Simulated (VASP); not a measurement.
# Y2CN2O2 (P6_3/mmc) in VASP: electric field gradients with r2SCAN

Aim: the electric field gradients of Y2CN2O2 with r2SCAN.

Program: VASP 6.6.1. These are calculated values, not measurements. Logs are shortened: lines on timing, memory, paths and dates and some standing lists are left out, and cuts for length are marked.

**1. The cell of the first run**

The structure is hexagonal, space group P6_3/mmc (No. 194). Conventional cell: a = 3.698 Å, b = 3.698 Å, c = 16.338 Å, α = 90.00°, β = 90.00°, γ = 120.00°. Within 2.9 Å of Y (site symmetry 3m) lie 4 O at 2.22 to 2.29 Å and 3 N at 2.56 Å. C (site symmetry -6m2) has 2 N at 1.23 Å within 1.6 Å. N (site symmetry 3m) has 1 C at 1.23 Å within 1.6 Å. Within 2.9 Å of O (site symmetry 3m) lie 4 Y at 2.22 to 2.29 Å and 3 O at 2.72 Å.

**2. Electric field gradients, r2SCAN**

File POSCAR:

```
Y2CN2O2
1.0
    3.6981368773      0.0000000000      0.0000000000
   -1.8490684386      3.2026804824      0.0000000000
    0.0000000000      0.0000000000     16.3378261900
Y C N O
4 2 4 4
Direct
    0.6666666667      0.3333333333      0.4112764900
    0.3333333333      0.6666666667      0.9112764900
    0.6666666667      0.3333333333      0.0887235100
    0.3333333333      0.6666666667      0.5887235100
    0.0000000000      0.0000000000      0.2500000000
    0.0000000000      0.0000000000      0.7500000000
    0.0000000000      0.0000000000      0.6749193200
    0.0000000000      0.0000000000      0.1749193200
    0.0000000000      0.0000000000      0.8250806800
    0.0000000000      0.0000000000      0.3250806800
    0.6666666667      0.3333333333      0.9483407200
    0.3333333333      0.6666666667      0.0516592800
    0.3333333333      0.6666666667      0.4483407200
    0.6666666667      0.3333333333      0.5516592800
```

File INCAR.step1:

```
SYSTEM = Y2CN2O2
PREC = Accurate ; ENCUT = 520
ISMEAR = -1 ; SIGMA = 0.02
LREAL = .False. ; LASPH = .True.
NELM = 100 ; NBANDS = 61
GGA = PE ; ALGO = Normal
EDIFF = 1E-4 ; LWAVE = .True.
LCHARG = .False.
```

File INCAR.step2:

```
SYSTEM = Y2CN2O2
PREC = Accurate ; ENCUT = 520
EDIFF = 1E-8 ; ISMEAR = -1
SIGMA = 0.02 ; LREAL = .False.
LASPH = .True. ; NELM = 100
ALGO = Normal ; ISIF = 2
LWAVE = .False. ; LCHARG = .False.
METAGGA = R2SCAN ; LMIXTAU = .True.
LEFG = .True. ; NBANDS = 61
ISTART = 1
```

File KPOINTS:

```
regular mesh
0
Gamma
  7 7 2
  0 0 0
```

Potentials or basis: VASP PAW PBE potentials, release 64 (Y_sv, C, N, O).

Started as:

```sh
> cat potpaw_PBE.64/Y_sv/POTCAR potpaw_PBE.64/C/POTCAR potpaw_PBE.64/N/POTCAR potpaw_PBE.64/O/POTCAR > POTCAR
> cp INCAR.step1 INCAR
> mpirun -np 1 vasp_std > vasp.out
> cp INCAR.step2 INCAR
> mpirun -np 1 vasp_std > vasp.out
```

OUTCAR:

```text
SYSTEM = Y2CN2O2
   PREC = Accurate
   ENCUT = 520
   EDIFF = 1E-8
   ISMEAR = -1
   LREAL = .False.
   LASPH = .True.
   NELM = 100
   ISIF = 2
   METAGGA = R2SCAN
   ISTART = 1

 ion  position               nearest neighbor table
   1  0.667  0.333  0.411-  13 2.22  13 2.22  13 2.22  14 2.29  10 2.56  10 2.56  10 2.56   4 3.60
                             4 3.60   4 3.60
   2  0.333  0.667  0.911-  11 2.22  11 2.22  11 2.22  12 2.29   9 2.56   9 2.56   9 2.56   3 3.60
                             3 3.60   3 3.60
   3  0.667  0.333  0.089-  12 2.22  12 2.22  12 2.22  11 2.29   8 2.56   8 2.56   8 2.56   2 3.60
                             2 3.60   2 3.60
   4  0.333  0.667  0.589-  14 2.22  14 2.22  14 2.22  13 2.29   7 2.56   7 2.56   7 2.56   1 3.60
                             1 3.60   1 3.60
   5  0.000  0.000  0.250-   8 1.23  10 1.23
   6  0.000  0.000  0.750-   7 1.23   9 1.23
   7  0.000  0.000  0.675-   6 1.23   4 2.56   4 2.56   4 2.56
   8  0.000  0.000  0.175-   5 1.23   3 2.56   3 2.56   3 2.56
   9  0.000  0.000  0.825-   6 1.23   2 2.56   2 2.56   2 2.56
  10  0.000  0.000  0.325-   5 1.23   1 2.56   1 2.56   1 2.56
  11  0.667  0.333  0.948-   2 2.22   2 2.22   2 2.22   3 2.29
  12  0.333  0.667  0.052-   3 2.22   3 2.22   3 2.22   2 2.29
  13  0.333  0.667  0.448-   1 2.22   1 2.22   1 2.22   4 2.29
  14  0.667  0.333  0.552-   4 2.22   4 2.22   4 2.22   1 2.29

  LATTYP: Found a hexagonal cell.
 ALAT       =     3.6981368773
 C/A-ratio  =     4.4178532953

  Lattice vectors:

 A1 = (   3.6981368773,   0.0000000000,   0.0000000000)
 A2 = (  -1.8490684386,   3.2026804824,   0.0000000000)
 A3 = (   0.0000000000,   0.0000000000,  16.3378261900)

Analysis of symmetry for initial positions (statically):
=====================================================================
 Subroutine PRICEL returns:
 Original cell was already a primitive cell.

 Routine SETGRP: Setting up the symmetry group for a
 hexagonal supercell.

 Subroutine GETGRP returns: Found 24 space group operations
 (whereof 12 operations were pure point group operations)
 out of a pool of 24 trial point group operations.

The static configuration has the point symmetry D_3d.
 The point group associated with its full space group is D_6h.

Analysis of symmetry for dynamics (positions and initial velocities):
=====================================================================
 Subroutine PRICEL returns:
 Original cell was already a primitive cell.

 Routine SETGRP: Setting up the symmetry group for a
 hexagonal supercell.

 Subroutine GETGRP returns: Found 24 space group operations
 (whereof 12 operations were pure point group operations)
 out of a pool of 24 trial point group operations.

The dynamic configuration has the point symmetry D_3d.
 The point group associated with its full space group is D_6h.

 Subroutine INISYM returns: Found 24 space group operations
 (whereof 12 operations are pure point group operations),
 and found     1 'primitive' translations

----------------------------------------------------------------------------------------

                                     Primitive cell

  volume of cell :     193.5044

  direct lattice vectors                    reciprocal lattice vectors
     3.698136877  0.000000000  0.000000000     0.270406433  0.156119227  0.000000000
    -1.849068439  3.202680482  0.000000000     0.000000000  0.312238453  0.000000000
     0.000000000  0.000000000 16.337826190     0.000000000  0.000000000  0.061207653

  length of vectors
     3.698136877  3.698136877 16.337826190     0.312238453  0.312238453  0.061207653

  position of ions in fractional coordinates (direct lattice)
     0.666666667  0.333333333  0.411276490
     0.333333333  0.666666667  0.911276490
     0.666666667  0.333333333  0.088723510
     0.333333333  0.666666667  0.588723510
[... 120 lines left out ...]
   LRPA    =     F    only Hartree local field effects (RPA)
 non-spin polarized calculation
  energy-cutoff  :      520.00
  volume of cell :      193.50
 maximum number of plane-waves:      5234
 NGX is ok and might be reduce to    28
   NGX = 13   NGY = 13   NGZ = 61

 number of electron      96.0000020 magnetization

 Free energy of the ion-electron system (eV)
  ---------------------------------------------------
  ext. energy  EPLUGINS =         0.00000000
  ---------------------------------------------------
  free energy    TOTEN  =      -195.46264563 eV

  energy without entropy =     -195.46264563  energy(sigma->0) =     -195.46264563

 E-fermi :   2.2046     XC(G=0): -10.6643

 val. band max:        1.6756527339   @ k =   0.0000   0.0000   0.0000
 cond. band min:       6.0626943630   @ k =   0.0000   0.0000   0.0000
 fundamental gap:      4.3870416291
 Fermi energy:         2.2046484776

 k-point     1 :       0.0000    0.0000    0.0000
  band No.  band energies     occupation
      1     -39.7228      2.00000
      2     -39.7227      2.00000
      3     -39.6724      2.00000
      4     -39.6723      2.00000
      5     -19.9010      2.00000
      6     -19.8793      2.00000
[... 997 lines left out ...]
     59       9.4039      0.00000
     60       9.4039      0.00000
 [bands above 60 left out]

------------------------ aborting loop because EDIFF is reached ----------------------------------------

  FORCE on cell =-STRESS in cart. coord.  units (eV):
  Direction    XX          YY          ZZ          XY          YZ          ZX
  --------------------------------------------------------------------------------------
  -------------------------------------------------------------------------------------
  Total        1.0255251      1.0255251      2.1444055      0.0000000      0.0000000      0.0000000
  in kB        8.4911402      8.4911402     17.7552435      0.0000000      0.0000000      0.0000000
  external PRESSURE =      11.5791746 kB  Pullay stress =       0.0000000 kB

 VOLUME and BASIS-vectors are now :
 -----------------------------------------------------------------------------
  energy-cutoff  :      520.00
  volume of cell :      193.50
      direct lattice vectors                 reciprocal lattice vectors
     3.698136877  0.000000000  0.000000000     0.270406433  0.156119227  0.000000000
    -1.849068439  3.202680482  0.000000000     0.000000000  0.312238453  0.000000000
     0.000000000  0.000000000 16.337826190     0.000000000  0.000000000  0.061207653

 POSITION                                       TOTAL-FORCE (eV/Angst)
 -----------------------------------------------------------------------------------
      1.84907      1.06756      6.71936        -0.000000      0.000000     -0.035382
     -0.00000      2.13512     14.88828        -0.000000     -0.000000     -0.035382
      1.84907      1.06756      1.44955         0.000000      0.000000      0.035382
     -0.00000      2.13512      9.61846         0.000000     -0.000000      0.035382
      0.00000      0.00000      4.08446         0.000000      0.000000     -0.000000
      0.00000      0.00000     12.25337        -0.000000      0.000000     -0.000000
      0.00000      0.00000     11.02671        -0.000000     -0.000000     -0.192498
      0.00000      0.00000      2.85780         0.000000     -0.000000     -0.192498
      0.00000      0.00000     13.48002         0.000000      0.000000      0.192498
      0.00000      0.00000      5.31111         0.000000      0.000000      0.192498
      1.84907      1.06756     15.49383        -0.000000     -0.000000     -0.001587
     -0.00000      2.13512      0.84400        -0.000000      0.000000      0.001587
     -0.00000      2.13512      7.32491         0.000000      0.000000     -0.001587
      1.84907      1.06756      9.01291         0.000000     -0.000000      0.001587
 -----------------------------------------------------------------------------------
    total drift:                                0.000000      0.000000      0.000000

  FREE ENERGIE OF THE ION-ELECTRON SYSTEM (eV)
  ---------------------------------------------------
  free  energy   TOTEN  =      -195.4626456301 eV

  energy  without entropy=     -195.4626456301  energy(sigma->0) =     -195.46264563

 Electric field gradients (V/A^2)
---------------------------------------------------------------------
 ion       V_xx      V_yy      V_zz      V_xy      V_xz      V_yz
---------------------------------------------------------------------
   1     -29.212   -29.212    58.424    -0.000     0.000    -0.000
   2     -29.212   -29.212    58.424    -0.000    -0.000     0.000
   3     -29.212   -29.212    58.424    -0.000    -0.000     0.000
   4     -29.212   -29.212    58.424    -0.000     0.000    -0.000
   5      31.261    31.261   -62.522    -0.000     0.000    -0.000
   6      31.261    31.261   -62.522    -0.000     0.000    -0.000
   7      -5.058    -5.060    10.118    -0.001     0.000    -0.000
   8      -5.058    -5.060    10.118    -0.001    -0.000     0.000
   9      -5.058    -5.060    10.118    -0.001    -0.000     0.000
  10      -5.058    -5.060    10.118    -0.001     0.000    -0.000
  11       3.370     3.368    -6.738    -0.002    -0.000     0.000
  12       3.370     3.368    -6.738    -0.002    -0.000     0.000
  13       3.370     3.368    -6.738    -0.002     0.000    -0.000
  14       3.370     3.368    -6.738    -0.002     0.000    -0.000
---------------------------------------------------------------------

 Electric field gradients after diagonalization (V/A^2)
 (convention: |V_zz| > |V_xx| > |V_yy|)
----------------------------------------------------------------------
 ion       V_xx      V_yy      V_zz     asymmetry (V_yy - V_xx)/ V_zz
----------------------------------------------------------------------
   1     -29.212   -29.212    58.424       0.000
   2     -29.212   -29.212    58.424       0.000
   3     -29.212   -29.212    58.424       0.000
   4     -29.212   -29.212    58.424       0.000
   5      31.261    31.261   -62.522       0.000
   6      31.261    31.261   -62.522       0.000
   7      -5.060    -5.058    10.118       0.000
   8      -5.060    -5.058    10.118       0.000
   9      -5.060    -5.058    10.118       0.000
  10      -5.060    -5.058    10.118       0.000
  11       3.371     3.366    -6.738       0.001
  12       3.371     3.366    -6.738       0.001
  13       3.371     3.366    -6.738       0.001
  14       3.371     3.366    -6.738       0.001
----------------------------------------------------------------------

           NMR quadrupolar parameters

 Cq : quadrupolar parameter    Cq=e*Q*V_zz/h
 eta: asymmetry parameters     (V_yy - V_xx)/ V_zz
 Q  : nuclear electric quadrupole moment in mb (millibarn)
----------------------------------------------------------------------
 ion       Cq(MHz)       eta       Q (mb)
----------------------------------------------------------------------
   1       0.141       0.000       1.000
   2       0.141       0.000       1.000
   3       0.141       0.000       1.000
   4       0.141       0.000       1.000
   5      -0.151       0.000       1.000
   6      -0.151       0.000       1.000
   7       0.024       0.000       1.000
   8       0.024       0.000       1.000
   9       0.024       0.000       1.000
  10       0.024       0.000       1.000
  11      -0.016       0.001       1.000
  12      -0.016       0.001       1.000
  13      -0.016       0.001       1.000
  14      -0.016       0.001       1.000
----------------------------------------------------------------------
```

It took 17 min on 1 thread of AMD EPYC 9R14 (Zen 4), shared host; peak memory 0.42 GiB.

Results:

* Free energy: -195.4626 eV
* Pressure: 1.2 GPa
* Largest force: 0.192 eV/Å
* Band gap on the k mesh: 4.39 eV, direct

Forces on the atoms (eV/Å):
```
Y    0.000  0.000 -0.035
Y    0.000  0.000 -0.035
Y    0.000  0.000  0.035
Y    0.000  0.000  0.035
C    0.000  0.000  0.000
C    0.000  0.000  0.000
N    0.000  0.000 -0.192
N    0.000  0.000 -0.192
N    0.000  0.000  0.192
N    0.000  0.000  0.192
O    0.000  0.000 -0.002
O    0.000  0.000  0.002
O    0.000  0.000 -0.002
O    0.000  0.000  0.002
```

Stress tensor (GPa, compression positive):
```
0.85 0.00 0.00
0.00 0.85 0.00
0.00 0.00 1.78
```

Electric field gradients, principal values (V/Å²):
| atom | least | middle | greatest (by size) |
| --- | --- | --- | --- |
| 1 Y | -29.212 | -29.212 | 58.424 |
| 2 Y | -29.212 | -29.212 | 58.424 |
| 3 Y | -29.212 | -29.212 | 58.424 |
| 4 Y | -29.212 | -29.212 | 58.424 |
| 5 C | 31.261 | 31.261 | -62.522 |
| 6 C | 31.261 | 31.261 | -62.522 |
| 7 N | -5.058 | -5.060 | 10.118 |
| 8 N | -5.058 | -5.060 | 10.118 |
| 9 N | -5.058 | -5.060 | 10.118 |
| 10 N | -5.058 | -5.060 | 10.118 |
| 11 O | 3.366 | 3.371 | -6.738 |
| 12 O | 3.366 | 3.371 | -6.738 |
| 13 O | 3.366 | 3.371 | -6.738 |
| 14 O | 3.366 | 3.371 | -6.738 |

Caveat: without QUAD_EFG the Cq values of the log hold for a quadrupole moment of 1 mb, not for the nuclei; the PAW data sets were made with another functional, which shifts forces and pressure a little. r2SCAN opens gaps a little over a GGA but as a rule still falls short of measured ones.
